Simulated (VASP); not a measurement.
# CaGa2 (P6/mmm) in VASP: notebook

Runs on CaGa2. Level: PBEsol+D4. Tasks: single point.

All numbers are computed with VASP 6.6.1; they aren't measurements. Logs are shortened: lines on timing, memory, paths and dates and some standing lists are left out, and cuts for length are marked.

### 1 The cell of the first run

The structure is hexagonal, space group P6/mmm (No. 191). The conventional cell has a = 4.239 Å, b = 4.239 Å, c = 4.416 Å, α = 90.00°, β = 90.00°, γ = 120.00°. Within 4.5 Å of Ca (site symmetry 6/mmm) lie 12 Ga at 3.30 Å and 8 Ca at 4.24 to 4.42 Å. Within 3.3 Å of Ga (site symmetry -6m2) lie 3 Ga at 2.45 Å and 6 Ca at 3.30 Å.

### 2 Single point, PBEsol+D4

The input, INCAR:

```
SYSTEM = CaGa2
  PREC = Accurate
  ENCUT = 520
  EDIFF = 1E-7
  ISMEAR = 1
  SIGMA = 0.05
  LREAL = .False.
  LASPH = .True.
  NELM = 80
  ALGO = Normal
  ISIF = 2
  LWAVE = .False.
  LCHARG = .True.
  GGA = PS
  IVDW = 13
  LELF = .True.
  LVHAR = .True.
  NBANDS = 25
```

The input, KPOINTS:

```
Automatic mesh
0
Gamma
  6 6 5
  0 0 0
```

The input, POSCAR:

```
CaGa2
1.0
    4.2388600000      0.0000000000      0.0000000000
   -2.1194300000      3.6709600000      0.0000000000
    0.0000000000      0.0000000000      4.4164100000
Ca Ga
1 2
Direct
    0.0000000000      0.0000000000      0.0000000000
    0.3333333333      0.6666666667      0.5000000000
    0.6666666667      0.3333333333      0.5000000000
```

Potentials or basis: VASP PAW PBE potentials, release 64 (Ca_sv, Ga_d).

Run with:

```sh
cat potpaw_PBE.64/Ca_sv/POTCAR potpaw_PBE.64/Ga_d/POTCAR > POTCAR
mpirun -np 1 vasp_std > vasp.out
```

OUTCAR:

```text
SYSTEM = CaGa2
   PREC = Accurate
   ENCUT = 520
   EDIFF = 1E-7
   ISMEAR = 1
   LREAL = .False.
   LASPH = .True.
   NELM = 80
   ISIF = 2
   GGA = PS
   IVDW = 13

 ion  position               nearest neighbor table
   1  0.000  0.000  0.000-
   2  0.333  0.667  0.500-   3 2.45   3 2.45   3 2.45
   3  0.667  0.333  0.500-   2 2.45   2 2.45   2 2.45

  LATTYP: Found a hexagonal cell.
 ALAT       =     4.2388600000
 C/A-ratio  =     1.0418862619

  Lattice vectors:

 A1 = (   4.2388600000,   0.0000000000,   0.0000000000)
 A2 = (  -2.1194300000,   3.6709600000,   0.0000000000)
 A3 = (   0.0000000000,   0.0000000000,   4.4164100000)

Analysis of symmetry for initial positions (statically):
=====================================================================
 Subroutine PRICEL returns:
 Original cell was already a primitive cell.

 Routine SETGRP: Setting up the symmetry group for a
 hexagonal supercell.

 Subroutine GETGRP returns: Found 24 space group operations
 (whereof 24 operations were pure point group operations)
 out of a pool of 24 trial point group operations.

The static configuration has the point symmetry D_6h.

Analysis of symmetry for dynamics (positions and initial velocities):
=====================================================================
 Subroutine PRICEL returns:
 Original cell was already a primitive cell.

 Routine SETGRP: Setting up the symmetry group for a
 hexagonal supercell.

 Subroutine GETGRP returns: Found 24 space group operations
 (whereof 24 operations were pure point group operations)
 out of a pool of 24 trial point group operations.

The dynamic configuration has the point symmetry D_6h.

 Subroutine INISYM returns: Found 24 space group operations
 (whereof 24 operations are pure point group operations),
 and found     1 'primitive' translations

----------------------------------------------------------------------------------------

                                     Primitive cell

  volume of cell :      68.7224

  direct lattice vectors                    reciprocal lattice vectors
     4.238860000  0.000000000  0.000000000     0.235912486  0.136204154  0.000000000
    -2.119430000  3.670960000  0.000000000     0.000000000  0.272408307  0.000000000
     0.000000000  0.000000000  4.416410000     0.000000000  0.000000000  0.226428253

  length of vectors
[... 78 lines left out ...]
   ENCUT  =  520.0 eV  38.22 Ry    6.18 a.u.   7.88  7.88  8.21*2*pi/ulx,y,z
   NELM   =     80;   NELMIN=  2; NELMDL= -5     # of ELM steps
   EDIFF  = 0.1E-06   stopping-criterion for ELM
   LREAL  =      F    real-space projection
   EDIFFG = 0.1E-05   stopping-criterion for IOM
   NSW    =      0    number of steps for IOM
   IBRION =     -1    ionic relax: 0-MD 1-quasi-New 2-CG
   NFREE  =      0    steps in history (QN), initial steepest desc. (CG)
   ISIF   =      2    stress and relaxation
   ISYM   =      2    0-nonsym 1-usesym 2-fastsym
   POTIM  = 0.5000    time-step for ionic-motion
   TEBEG  =    0.0;   TEEND  =   0.0 temperature during run
   PSTRESS=    0.0 pullay stress
   NELECT =      36.0000    total number of electrons
   NUPDOWN=      -1.0000    fix difference up-down
   EMIN   =  10.00;   EMAX   =-10.00  energy-range for DOS
   EFERMI =   0.00;   METHOD = LEGACY
   ISMEAR =     1;   SIGMA  =   0.05  broadening in eV -4-tet -1-fermi 0-gaus
   EFERMI_NEDOS =   21; number of points for ismear=-14 and -15
   IALGO  =     38    algorithm
   IMIX   =      4    mixing-type and parameters
     AMIX     =   0.40;   BMIX     =  1.00
     AMIX_MAG =   1.60;   BMIX_MAG =  1.00
  volume/ion in A,a.u.               =      22.91       154.59
  Fermi-wavevector in a.u.,A,eV,Ry     =   1.319703  2.493878 23.696134  1.741617
  Thomas-Fermi vector in A             =   2.449582
   LORBIT       =      0    0 simple, 1 ext, 2 COOP (PROOUT), +10 PAW based schemes
   GGA     = PS    functional components
   LHFCALC =     F    Hartree Fock is set to
   AEXX    =    0.0000 exact exchange contribution
   IVDW    =    13    specifies the selected vdW correction
   LEPSILON=     F    determine dielectric tensor
   LRPA    =     F    only Hartree local field effects (RPA)
 non-spin polarized calculation
 Methfessel and Paxton  Order N= 1 SIGMA  =   0.05
  energy-cutoff  :      520.00
  volume of cell :       68.72
 maximum number of plane-waves:      1887
 NGX is ok and might be reduce to    32
   NGX = 15   NGY = 15   NGZ = 17

 number of electron      35.9999999 magnetization

 Free energy of the ion-electron system (eV)
  ---------------------------------------------------
  ext. energy  EPLUGINS =         0.00000000
  ---------------------------------------------------
  free energy    TOTEN  =       -10.33039806 eV

  energy without entropy =      -10.32998307  energy(sigma->0) =      -10.33025973

 E-fermi :   3.8837     XC(G=0): -10.0084

 val. band max:        3.8681926532   @ k =   0.1667   0.0000   0.4000
 cond. band min:       3.9454723707   @ k =   0.5000   0.0000   0.0000
 fundamental gap:      0.0772797175
 Fermi energy:         3.8836636178

 k-point     1 :       0.0000    0.0000    0.0000
  band No.  band energies     occupation
      1     -36.9640      2.00000
      2     -18.0767      2.00000
      3     -18.0254      2.00000
      4     -18.0254      2.00000
      5     -10.7736      2.00000
      6     -10.6573      2.00000
[... 577 lines left out ...]
     24       8.7750      0.00000
     25       8.7750      0.00000

------------------------ aborting loop because EDIFF is reached ----------------------------------------

  DFT-D4 for vdW energy calculation

  Edisp (eV):   -0.52381

  FORCE on cell =-STRESS in cart. coord.  units (eV):
  Direction    XX          YY          ZZ          XY          YZ          ZX
  --------------------------------------------------------------------------------------
  -------------------------------------------------------------------------------------
  Total      -0.60874    -0.60874    -1.70507     0.00000    -0.00000     0.00000
  in kB     -14.19204   -14.19204   -39.75159     0.00000    -0.00000     0.00000
  external pressure =      -22.71 kB  Pullay stress =        0.00 kB

 VOLUME and BASIS-vectors are now :
 -----------------------------------------------------------------------------
  energy-cutoff  :      520.00
  volume of cell :       68.72
      direct lattice vectors                 reciprocal lattice vectors
     4.238860000  0.000000000  0.000000000     0.235912486  0.136204154  0.000000000
    -2.119430000  3.670960000  0.000000000     0.000000000  0.272408307  0.000000000
     0.000000000  0.000000000  4.416410000     0.000000000  0.000000000  0.226428253

 POSITION                                       TOTAL-FORCE (eV/Angst)
 -----------------------------------------------------------------------------------
      0.00000      0.00000      0.00000         0.000000     -0.000000      0.000000
     -0.00000      2.44731      2.20820         0.000000     -0.000000      0.000000
      2.11943      1.22365      2.20820        -0.000000      0.000000      0.000000
 -----------------------------------------------------------------------------------
    total drift:                                0.000000      0.000000      0.000000

  FREE ENERGIE OF THE ION-ELECTRON SYSTEM (eV)
  ---------------------------------------------------
  free  energy   TOTEN  =       -10.8542129718 eV

  energy  without entropy=      -10.8537979781  energy(sigma->0) =      -10.85407464
```

OSZICAR:

```text
N       E                     dE             d eps       ncg     rms          rms(c)
DAV:   1     0.264052547917E+03    0.26405E+03   -0.17888E+04  1066   0.231E+03
DAV:   2     0.124475929902E+02   -0.25160E+03   -0.24610E+03  1130   0.456E+02
DAV:   3    -0.960831276836E+01   -0.22056E+02   -0.21832E+02  1300   0.124E+02
DAV:   4    -0.104959674073E+02   -0.88765E+00   -0.88543E+00  1706   0.218E+01
DAV:   5    -0.105136392359E+02   -0.17672E-01   -0.17646E-01  1377   0.251E+00    0.422E+00
DAV:   6    -0.103736271108E+02    0.14001E+00   -0.22861E-01  1372   0.635E+00    0.238E+00
DAV:   7    -0.103308642719E+02    0.42763E-01   -0.13456E-01  1322   0.352E+00    0.282E-01
DAV:   8    -0.103306689806E+02    0.19529E-03   -0.17432E-02  1280   0.123E+00    0.113E-01
DAV:   9    -0.103303942058E+02    0.27477E-03   -0.18712E-03  1555   0.314E-01    0.350E-02
DAV:  10    -0.103303951626E+02   -0.95676E-06   -0.14212E-04  1460   0.733E-02    0.151E-02
DAV:  11    -0.103303977797E+02   -0.26172E-05   -0.14750E-05  1471   0.276E-02    0.332E-03
DAV:  12    -0.103303983860E+02   -0.60623E-06   -0.22245E-06  1396   0.178E-02    0.170E-03
DAV:  13    -0.103303981418E+02    0.24415E-06   -0.38601E-07  1231   0.771E-03    0.358E-04
DAV:  14    -0.103303980639E+02    0.77929E-07   -0.23885E-08   666   0.146E-03
   1 F= -.10854213E+02 E0= -.10854075E+02  d E =-.414994E-03
```

stdout:

```text
POSCAR found type information on POSCAR CaGa
 POSCAR found :  2 types and       3 ions
 scaLAPACK will be used
 -----------------------------------------------------------------------------
|                                                                             |
|                                                                             |
|     You enforced a specific xc type in the INCAR file but a different       |
|     I HOPE YOU KNOW WHAT YOU ARE DOING!                                     |
|                                                                             |
 -----------------------------------------------------------------------------

 LDA part: xc-table for (Slater+PW92), standard interpolation
 POSCAR, INCAR and KPOINTS ok, starting setup
 FFT: planning ... GRIDC
 FFT: planning ... GRID_SOFT
 FFT: planning ... GRID
 WAVECAR not read
 entering main loop
```

Wall time 44 s (1 thread of Intel Xeon Platinum 8259CL at 2.50GHz (Skylake/Cascade Lake), shared host); peak memory 0.2 GiB.

Results:

* Free energy: -10.8542 eV
* Pressure: -2.3 GPa
* Band gap on the k mesh: zero (bands 18 and 19 overlap by 1.63 eV)
* Dispersion energy per atom: -0.175 eV

Caveat: the PAW data sets were made with another functional, which shifts forces and pressure a little.

### 3 Single point, PBEsol+D4

The input, INCAR:

```
PREC = Accurate
ENCUT = 520
EDIFF = 1E-6
ISMEAR = 1
SIGMA = 0.05
LREAL = F
LASPH = T
NELM = 80
ALGO = Normal
ISIF = 2
LWAVE = F
LCHARG = F
GGA = PS
IVDW = 13
NBANDS = 25
```

The input, KPOINTS:

```
Automatic mesh
0
Gamma
  6 6 5
```

POSCAR is that of step 2.

Potentials or basis: VASP PAW PBE potentials, release 64 (Ca_sv, Ga_d).

Run with:

```sh
cat potpaw_PBE.64/Ca_sv/POTCAR potpaw_PBE.64/Ga_d/POTCAR > POTCAR
mpirun -np 1 vasp_std > vasp.out
```

Wall time 38 s (1 thread of Intel Xeon Platinum 8259CL at 2.50GHz (Skylake/Cascade Lake), shared host); peak memory 0.19 GiB.

It converged, with:

* Free energy: -10.8542 eV
* Pressure: -2.2 GPa
* Band gap on the k mesh: zero (bands 18 and 19 overlap by 1.63 eV)
* Dispersion energy per atom: -0.175 eV

Stress tensor (GPa, compression positive):
```
-1.31  0.00  0.00
 0.00 -1.31  0.00
 0.00  0.00 -3.86
```

Levels at points of the mesh, in eV from the Fermi level:
```tsv
k point	band 16	band 17	band 18	band 19	band 20	band 21
(0.00, 0.00, 0.00)	-0.52	0.14	0.14	0.79	1.45	3.83
(0.50, 0.00, 0.00)	-5.88	-0.99	0.06	0.33	3.11	3.47
```

Caveat: the PAW data sets were made with another functional, which shifts forces and pressure a little.
